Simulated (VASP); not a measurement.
Wanted: the native input for a VASP 6.6.1 run.

* Task: single point
* Functional: PBE
* Potentials or basis: VASP PAW PBE potentials, release 64 (Pr, In_d)
* Cutoff: 900 eV
* k mesh: 12 × 12 × 12
* Occupations: gaussian, width 0.05 eV
* Spin: collinear spin, ferromagnetic start
* Starting moments: [2.0, 0.0] μB
* Further INCAR settings: ADDGRID = False; ALGO = Normal; EDIFF = 1e-08; NBANDS = 24

The structure of PrIn lies in POSCAR:

```
PrIn
1.0
    3.8987302700      0.0000000000      0.0000000000
    0.0000000000      3.8987302700      0.0000000000
    0.0000000000      0.0000000000      3.8987302700
Pr In
1 1
Direct
    0.5000000000      0.5000000000      0.5000000000
    0.0000000000      0.0000000000      0.0000000000
```

The cell comes from a database or a generator and needn't be the stable form of this composition.

One way to write it, as run:

INCAR

```
SYSTEM = PrIn
PREC     = Accurate       ! precision mode
ENCUT    = 900            ! plane-wave cutoff, eV
EDIFF    = 1E-8           ! SCF threshold, eV
ISMEAR   = 0              ! smearing method
SIGMA    = 0.05           ! smearing width, eV
LREAL    = .False.        ! projectors in reciprocal space
LASPH    = .True.         ! aspherical terms in the spheres
NELM     = 100            ! most SCF steps
ALGO     = Normal         ! electronic algorithm
ISIF     = 2              ! what is computed and relaxed
LWAVE    = .False.        ! write WAVECAR
LCHARG   = .False.        ! write CHGCAR
ISPIN    = 2              ! spin polarisation
MAGMOM   = 2 0            ! initial moments
LORBIT   = 11             ! projections on sites
LMAXMIX  = 6              ! l up to which the mixer works
GGA      = PE             ! functional
NBANDS   = 24             ! bands
ADDGRID  = .False.
```

KPOINTS

```
regular mesh
0
Gamma
  12 12 12
  0 0 0
```

Potentials or basis: VASP PAW PBE potentials, release 64 (Pr, In_d).

Command:

```bash
$ cat potpaw_PBE.64/Pr/POTCAR potpaw_PBE.64/In_d/POTCAR > POTCAR
$ mpirun -np 1 vasp_std > vasp.out
```

It gave:

The pressure is 0.1 GPa, the band gap on the k mesh is none (metal or under the smearing width) and the net moment is 2.66 μB per cell. The site moments are Pr +2.19; In +0.01 μB and the valence electrons inside the program's atomic spheres are Pr 10.00; In 11.45.

Caveat: the magnetic or orbital state may not be the lowest; spin-orbit coupling is left out, which moves the levels of the heavy elements; without U or exact exchange the f levels are misplaced, which can shift volumes.

It took 9.2 min on 1 thread of Intel(R) Xeon(R) Platinum 8488C (Sapphire Rapids), with other jobs on the host, peak memory 0.63 GiB.
